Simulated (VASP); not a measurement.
# HfSc (P-6m2) in VASP: single point with PBEsol

Aim: the single point of HfSc with PBEsol.

All numbers are computed with VASP 6.6.1; they aren't measurements. Logs are shortened: lines on timing, memory, paths and dates and some standing lists are left out, and cuts for length are marked.

**1. The cell of the first run**

Symmetry: P-6m2, No. 187, hexagonal system. Conventional cell: a = 3.240 Å, b = 3.240 Å, c = 5.104 Å, α = 90.00°, β = 90.00°, γ = 120.00°. Hf (site symmetry -6m2) has 6 Sc at 3.16 Å and 6 Hf at 3.24 Å within 4.2 Å. Within 4.2 Å of Sc (site symmetry -6m2) lie 6 Hf at 3.16 Å and 6 Sc at 3.24 Å.

**2. Single point, PBEsol**

INCAR

```
SYSTEM = HfSc
PREC = Accurate
ENCUT = 500
EDIFF = 1E-6
ISMEAR = -1
SIGMA = 0.1
LREAL = .FALSE.
LASPH = .TRUE.
NELM = 120
ALGO = Normal
ISIF = 2
LWAVE = .FALSE.
LCHARG = .TRUE.
GGA = PS
LELF = .TRUE.
LVHAR = .TRUE.
NBANDS = 18
GGA_COMPAT = .FALSE.
```

KPOINTS

```
regular mesh
0
G
  6 6 4
  0 0 0
```

POSCAR

```
HfSc
1.0
    3.2401200000      0.0000000000      0.0000000000
   -1.6200600000      2.8060270000      0.0000000000
    0.0000000000      0.0000000000      5.1041290000
Hf Sc
1 1
Direct
    0.6666666667      0.3333333333      0.5000000000
    0.3333333333      0.6666666667      0.0000000000
```

Potentials or basis: VASP PAW PBE potentials, release 64 (Hf_pv, Sc_sv).

On the command line:

```console
> cat potpaw_PBE.64/Hf_pv/POTCAR potpaw_PBE.64/Sc_sv/POTCAR > POTCAR
> mpirun -np 1 vasp_std > vasp.out
```

OUTCAR:

```text
SYSTEM = HfSc
   PREC = Accurate
   ENCUT = 500
   EDIFF = 1E-6
   ISMEAR = -1
   LREAL = .FALSE.
   LASPH = .TRUE.
   NELM = 120
   ISIF = 2
   GGA = PS

 ion  position               nearest neighbor table
   1  0.667  0.333  0.500-   2 3.16   2 3.16   2 3.16   2 3.16   2 3.16   2 3.16
   2  0.333  0.667  0.000-   1 3.16   1 3.16   1 3.16   1 3.16   1 3.16   1 3.16

  LATTYP: Found a hexagonal cell.
 ALAT       =     3.2401200000
 C/A-ratio  =     1.5752901127

  Lattice vectors:

 A1 = (   3.2401200000,   0.0000000000,   0.0000000000)
 A2 = (  -1.6200600000,   2.8060270000,   0.0000000000)
 A3 = (   0.0000000000,   0.0000000000,   5.1041290000)

Analysis of symmetry for initial positions (statically):
=====================================================================
 Subroutine PRICEL returns:
 Original cell was already a primitive cell.

 Routine SETGRP: Setting up the symmetry group for a
 hexagonal supercell.

 Subroutine GETGRP returns: Found 12 space group operations
 (whereof 12 operations were pure point group operations)
 out of a pool of 24 trial point group operations.

The static configuration has the point symmetry D_3h.

Analysis of symmetry for dynamics (positions and initial velocities):
=====================================================================
 Subroutine PRICEL returns:
 Original cell was already a primitive cell.

 Routine SETGRP: Setting up the symmetry group for a
 hexagonal supercell.

 Subroutine GETGRP returns: Found 12 space group operations
 (whereof 12 operations were pure point group operations)
 out of a pool of 24 trial point group operations.

The dynamic configuration has the point symmetry D_3h.

 Subroutine INISYM returns: Found 12 space group operations
 (whereof 12 operations are pure point group operations),
 and found     1 'primitive' translations

----------------------------------------------------------------------------------------

                                     Primitive cell

  volume of cell :      46.4060

  direct lattice vectors                    reciprocal lattice vectors
     3.240120000  0.000000000  0.000000000     0.308630545  0.178187879  0.000000000
    -1.620060000  2.806027000  0.000000000     0.000000000  0.356375758  0.000000000
     0.000000000  0.000000000  5.104129000     0.000000000  0.000000000  0.195919813

  length of vectors
     3.240120000  3.240120666  5.104129000     0.356375832  0.356375758  0.195919813

  position of ions in fractional coordinates (direct lattice)
     0.666666667  0.333333333  0.500000000
     0.333333333  0.666666667  0.000000000

  ion indices of the primitive-cell ions
   primitive index   ion index
                 1           1
                 2           2

----------------------------------------------------------------------------------------

 KPOINTS: regular mesh

Automatic generation of k-mesh.
 Grid dimensions read from file:
 generate k-points for:    6    6    4

 Generating k-lattice:

  Cartesian coordinates                     Fractional coordinates (reciprocal lattice)
     0.051438424  0.029697980  0.000000000     0.166666667  0.000000000  0.000000000
     0.000000000  0.059395960  0.000000000     0.000000000  0.166666667  0.000000000
     0.000000000  0.000000000  0.048979953     0.000000000  0.000000000  0.250000000

  Length of vectors
     0.059395972  0.059395960  0.048979953

  Shift w.r.t. Gamma in fractional coordinates (k-lattice)
     0.000000000  0.000000000  0.000000000

 Subroutine IBZKPT returns following result:
 ===========================================

 Found     21 irreducible k-points:

 Following reciprocal coordinates:
            Coordinates               Weight
  0.000000  0.000000  0.000000      1.000000
  0.166667  0.000000  0.000000      6.000000
  0.333333  0.000000  0.000000      6.000000
  0.500000  0.000000  0.000000      3.000000
  0.166667  0.166667  0.000000      6.000000
  0.333333  0.166667  0.000000     12.000000
[... 13 lines left out ...]
  0.333333  0.166667  0.500000     12.000000
  0.333333  0.333333  0.500000      2.000000
   k-points           NKPTS =     21   k-points in BZ     NKDIM =     21   number of bands    NBANDS=     18
   number of dos      NEDOS =    301   number of ions     NIONS =      2
   total plane-waves  NPLWV =  23040
   dimension x,y,z NGX =    24 NGY =   24 NGZ =   40
   dimension x,y,z NGXF=    48 NGYF=   48 NGZF=   80
   ions per type =               1   1
   NGX,Y,Z   is equivalent  to a cutoff of  12.31, 12.31, 13.03 a.u.
   NGXF,Y,Z  is equivalent  to a cutoff of  24.63, 24.63, 26.06 a.u.
 SYSTEM =  HfSc
   PREC   = accura    normal or accurate (medium, high low for compatibility)
   ISTART =      0    job   : 0-new  1-cont  2-samecut
   ICHARG =      2    charge: 1-file 2-atom 10-const
   ISPIN  =      1    spin polarized calculation?
   LNONCOLLINEAR =      F non collinear calculations
   LSORBIT =      F    spin-orbit coupling
   LASPH  =      T    aspherical Exc in radial PAW
   ENCUT  =  500.0 eV  36.75 Ry    6.06 a.u.   5.91  5.91  9.31*2*pi/ulx,y,z
   NELM   =    120;   NELMIN=  2; NELMDL= -5     # of ELM steps
   EDIFF  = 0.1E-05   stopping-criterion for ELM
   LREAL  =      F    real-space projection
   EDIFFG = 0.1E-04   stopping-criterion for IOM
   NSW    =      0    number of steps for IOM
   IBRION =     -1    ionic relax: 0-MD 1-quasi-New 2-CG
   NFREE  =      0    steps in history (QN), initial steepest desc. (CG)
   ISIF   =      2    stress and relaxation
   ISYM   =      2    0-nonsym 1-usesym 2-fastsym
   POTIM  = 0.5000    time-step for ionic-motion
   TEBEG  =    0.0;   TEEND  =   0.0 temperature during run
   PSTRESS=    0.0 pullay stress
   NELECT =      21.0000    total number of electrons
   NUPDOWN=      -1.0000    fix difference up-down
   EMIN   =  10.00;   EMAX   =-10.00  energy-range for DOS
   EFERMI =   0.00;   METHOD = LEGACY
   ISMEAR =    -1;   SIGMA  =   0.10  broadening in eV -4-tet -1-fermi 0-gaus
   EFERMI_NEDOS =   21; number of points for ismear=-14 and -15
   IALGO  =     38    algorithm
   IMIX   =      4    mixing-type and parameters
     AMIX     =   0.40;   BMIX     =  1.00
     AMIX_MAG =   1.60;   BMIX_MAG =  1.00
  volume/ion in A,a.u.               =      23.20       156.58
  Fermi-wavevector in a.u.,A,eV,Ry     =   1.256868  2.375136 21.493363  1.579718
  Thomas-Fermi vector in A             =   2.390555
   LORBIT       =      0    0 simple, 1 ext, 2 COOP (PROOUT), +10 PAW based schemes
   GGA     = PS    functional components
   LHFCALC =     F    Hartree Fock is set to
   AEXX    =    0.0000 exact exchange contribution
   IVDW    =     0    specifies the selected vdW correction
   LEPSILON=     F    determine dielectric tensor
   LRPA    =     F    only Hartree local field effects (RPA)
 non-spin polarized calculation
  energy-cutoff  :      500.00
  volume of cell :       46.41
 maximum number of plane-waves:      1194
 NGX is ok and might be reduce to    24
   NGX = 11   NGY = 11   NGZ = 19

 number of electron      21.0000003 magnetization

 Free energy of the ion-electron system (eV)
  ---------------------------------------------------
  ext. energy  EPLUGINS =         0.00000000
  ---------------------------------------------------
  free energy    TOTEN  =       -17.09964252 eV

  energy without entropy =      -17.01315985  energy(sigma->0) =      -17.05640118

 E-fermi :   4.0962     XC(G=0): -10.7421

 val. band max:        4.0874635401   @ k =   0.3333   0.0000   0.2500
 cond. band min:       4.1111296922   @ k =   0.3333   0.3333   0.5000
 fundamental gap:      0.0236661521
 Fermi energy:         4.0961643317

 k-point     1 :       0.0000    0.0000    0.0000
  band No.  band energies     occupation
      1     -44.8553      2.00000
      2     -26.4733      2.00000
      3     -26.0686      2.00000
      4     -26.0686      2.00000
      5     -23.5648      2.00000
      6     -23.4119      2.00000
[... 10 lines left out ...]
     17       6.6775      0.00000
     18       8.7863      0.00000

 k-point     2 :       0.1667    0.0000    0.0000
  band No.  band energies     occupation
      1     -44.8441      2.00000
      2     -26.4492      2.00000
      3     -26.1937      2.00000
      4     -26.0982      2.00000
      5     -23.5615      2.00000
      6     -23.4980      2.00000
[... 10 lines left out ...]
     17       6.8247      0.00000
     18       9.0107      0.00000

 k-point     3 :       0.3333    0.0000    0.0000
  band No.  band energies     occupation
      1     -44.8215      2.00000
      2     -26.4360      2.00000
      3     -26.4006      2.00000
      4     -26.1567      2.00000
      5     -23.6662      2.00000
      6     -23.5548      2.00000
[... 10 lines left out ...]
     17       8.5522      0.00000
     18       9.2456      0.00000

 k-point     4 :       0.5000    0.0000    0.0000
  band No.  band energies     occupation
      1     -44.8102      2.00000
      2     -26.5535      2.00000
      3     -26.3761      2.00000
      4     -26.1857      2.00000
      5     -23.7485      2.00000
      6     -23.5515      2.00000
[... 312 lines left out ...]
      4     -26.1654      2.00000
      5     -23.6005      2.00000
      6     -23.5673      2.00000
[... 10 lines left out ...]
     17       8.2163      0.00000
     18       8.7948      0.00000

 k-point    20 :       0.3333    0.1667    0.5000
  band No.  band energies     occupation
      1     -44.8102      2.00000
      2     -26.4998      2.00000
      3     -26.3837      2.00000
      4     -26.2498      2.00000
      5     -23.6939      2.00000
      6     -23.5422      2.00000
[... 10 lines left out ...]
     17       8.9373      0.00000
     18       9.1099      0.00000

 k-point    21 :       0.3333    0.3333    0.5000
  band No.  band energies     occupation
      1     -44.8045      2.00000
      2     -26.4201      2.00000
      3     -26.4072      2.00000
      4     -26.3759      2.00000
      5     -23.6457      2.00000
      6     -23.6330      2.00000
[... 10 lines left out ...]
     17       8.8779      0.00000
     18      10.4546      0.00000

------------------------ aborting loop because EDIFF is reached ----------------------------------------

  FORCE on cell =-STRESS in cart. coord.  units (eV):
  Direction    XX          YY          ZZ          XY          YZ          ZX
  --------------------------------------------------------------------------------------
  -------------------------------------------------------------------------------------
  Total       -1.0170442     -1.0170448     -0.9646514      0.0000000     -0.0000000     -0.0000000
  in kB      -35.1136393    -35.1136585    -33.3047672      0.0000000     -0.0000000     -0.0000000
  external PRESSURE =     -34.5106883 kB  Pullay stress =       0.0000000 kB

 VOLUME and BASIS-vectors are now :
 -----------------------------------------------------------------------------
  energy-cutoff  :      500.00
  volume of cell :       46.41
      direct lattice vectors                 reciprocal lattice vectors
     3.240120000  0.000000000  0.000000000     0.308630545  0.178187879  0.000000000
    -1.620060000  2.806027000  0.000000000     0.000000000  0.356375758  0.000000000
     0.000000000  0.000000000  5.104129000     0.000000000  0.000000000  0.195919813

 POSITION                                       TOTAL-FORCE (eV/Angst)
 -----------------------------------------------------------------------------------
      1.62006      0.93534      2.55206        -0.000000     -0.000000      0.000000
     -0.00000      1.87068      0.00000         0.000000      0.000000      0.000000
 -----------------------------------------------------------------------------------
    total drift:                                0.000000      0.000001     -0.000000

  FREE ENERGIE OF THE ION-ELECTRON SYSTEM (eV)
  ---------------------------------------------------
  free  energy   TOTEN  =       -17.0996425168 eV

  energy  without entropy=      -17.0131598459  energy(sigma->0) =      -17.05640118
```

It took 28 s on 1 thread of Intel Xeon 8259CL, shared host; peak memory 0.17 GiB.

What came out:

| Quantity | Value |
| --- | --- |
| Free energy | -17.0996 eV |
| Pressure | -3.5 GPa |

Levels at points of the mesh, in eV from the Fermi level:
| k point | band 8 | band 9 | band 10 | band 11 | band 12 | band 13 | band 14 | band 15 |
| --- | --- | --- | --- | --- | --- | --- | --- | --- |
| (0.00, 0.00, 0.00) | -6.24 | -2.51 | 0.74 | 1.54 | 1.54 | 1.82 | 2.17 | 2.17 |
| (0.50, 0.00, 0.00) | -2.62 | -1.52 | -1.37 | -0.44 | 1.24 | 1.25 | 1.92 | 4.17 |
| (0.00, 0.00, 0.50) | -5.09 | -3.65 | 0.42 | 0.97 | 1.36 | 1.36 | 1.56 | 1.56 |
| (0.50, 0.00, 0.50) | -2.59 | -2.17 | -0.38 | -0.06 | 1.35 | 1.36 | 2.53 | 2.80 |

Caveat: the k points lie up to 0.37 Å⁻¹ apart; the PAW data sets were made with another functional, which shifts forces and pressure a little; spin-orbit coupling is left out, which moves the levels of the heavy elements.
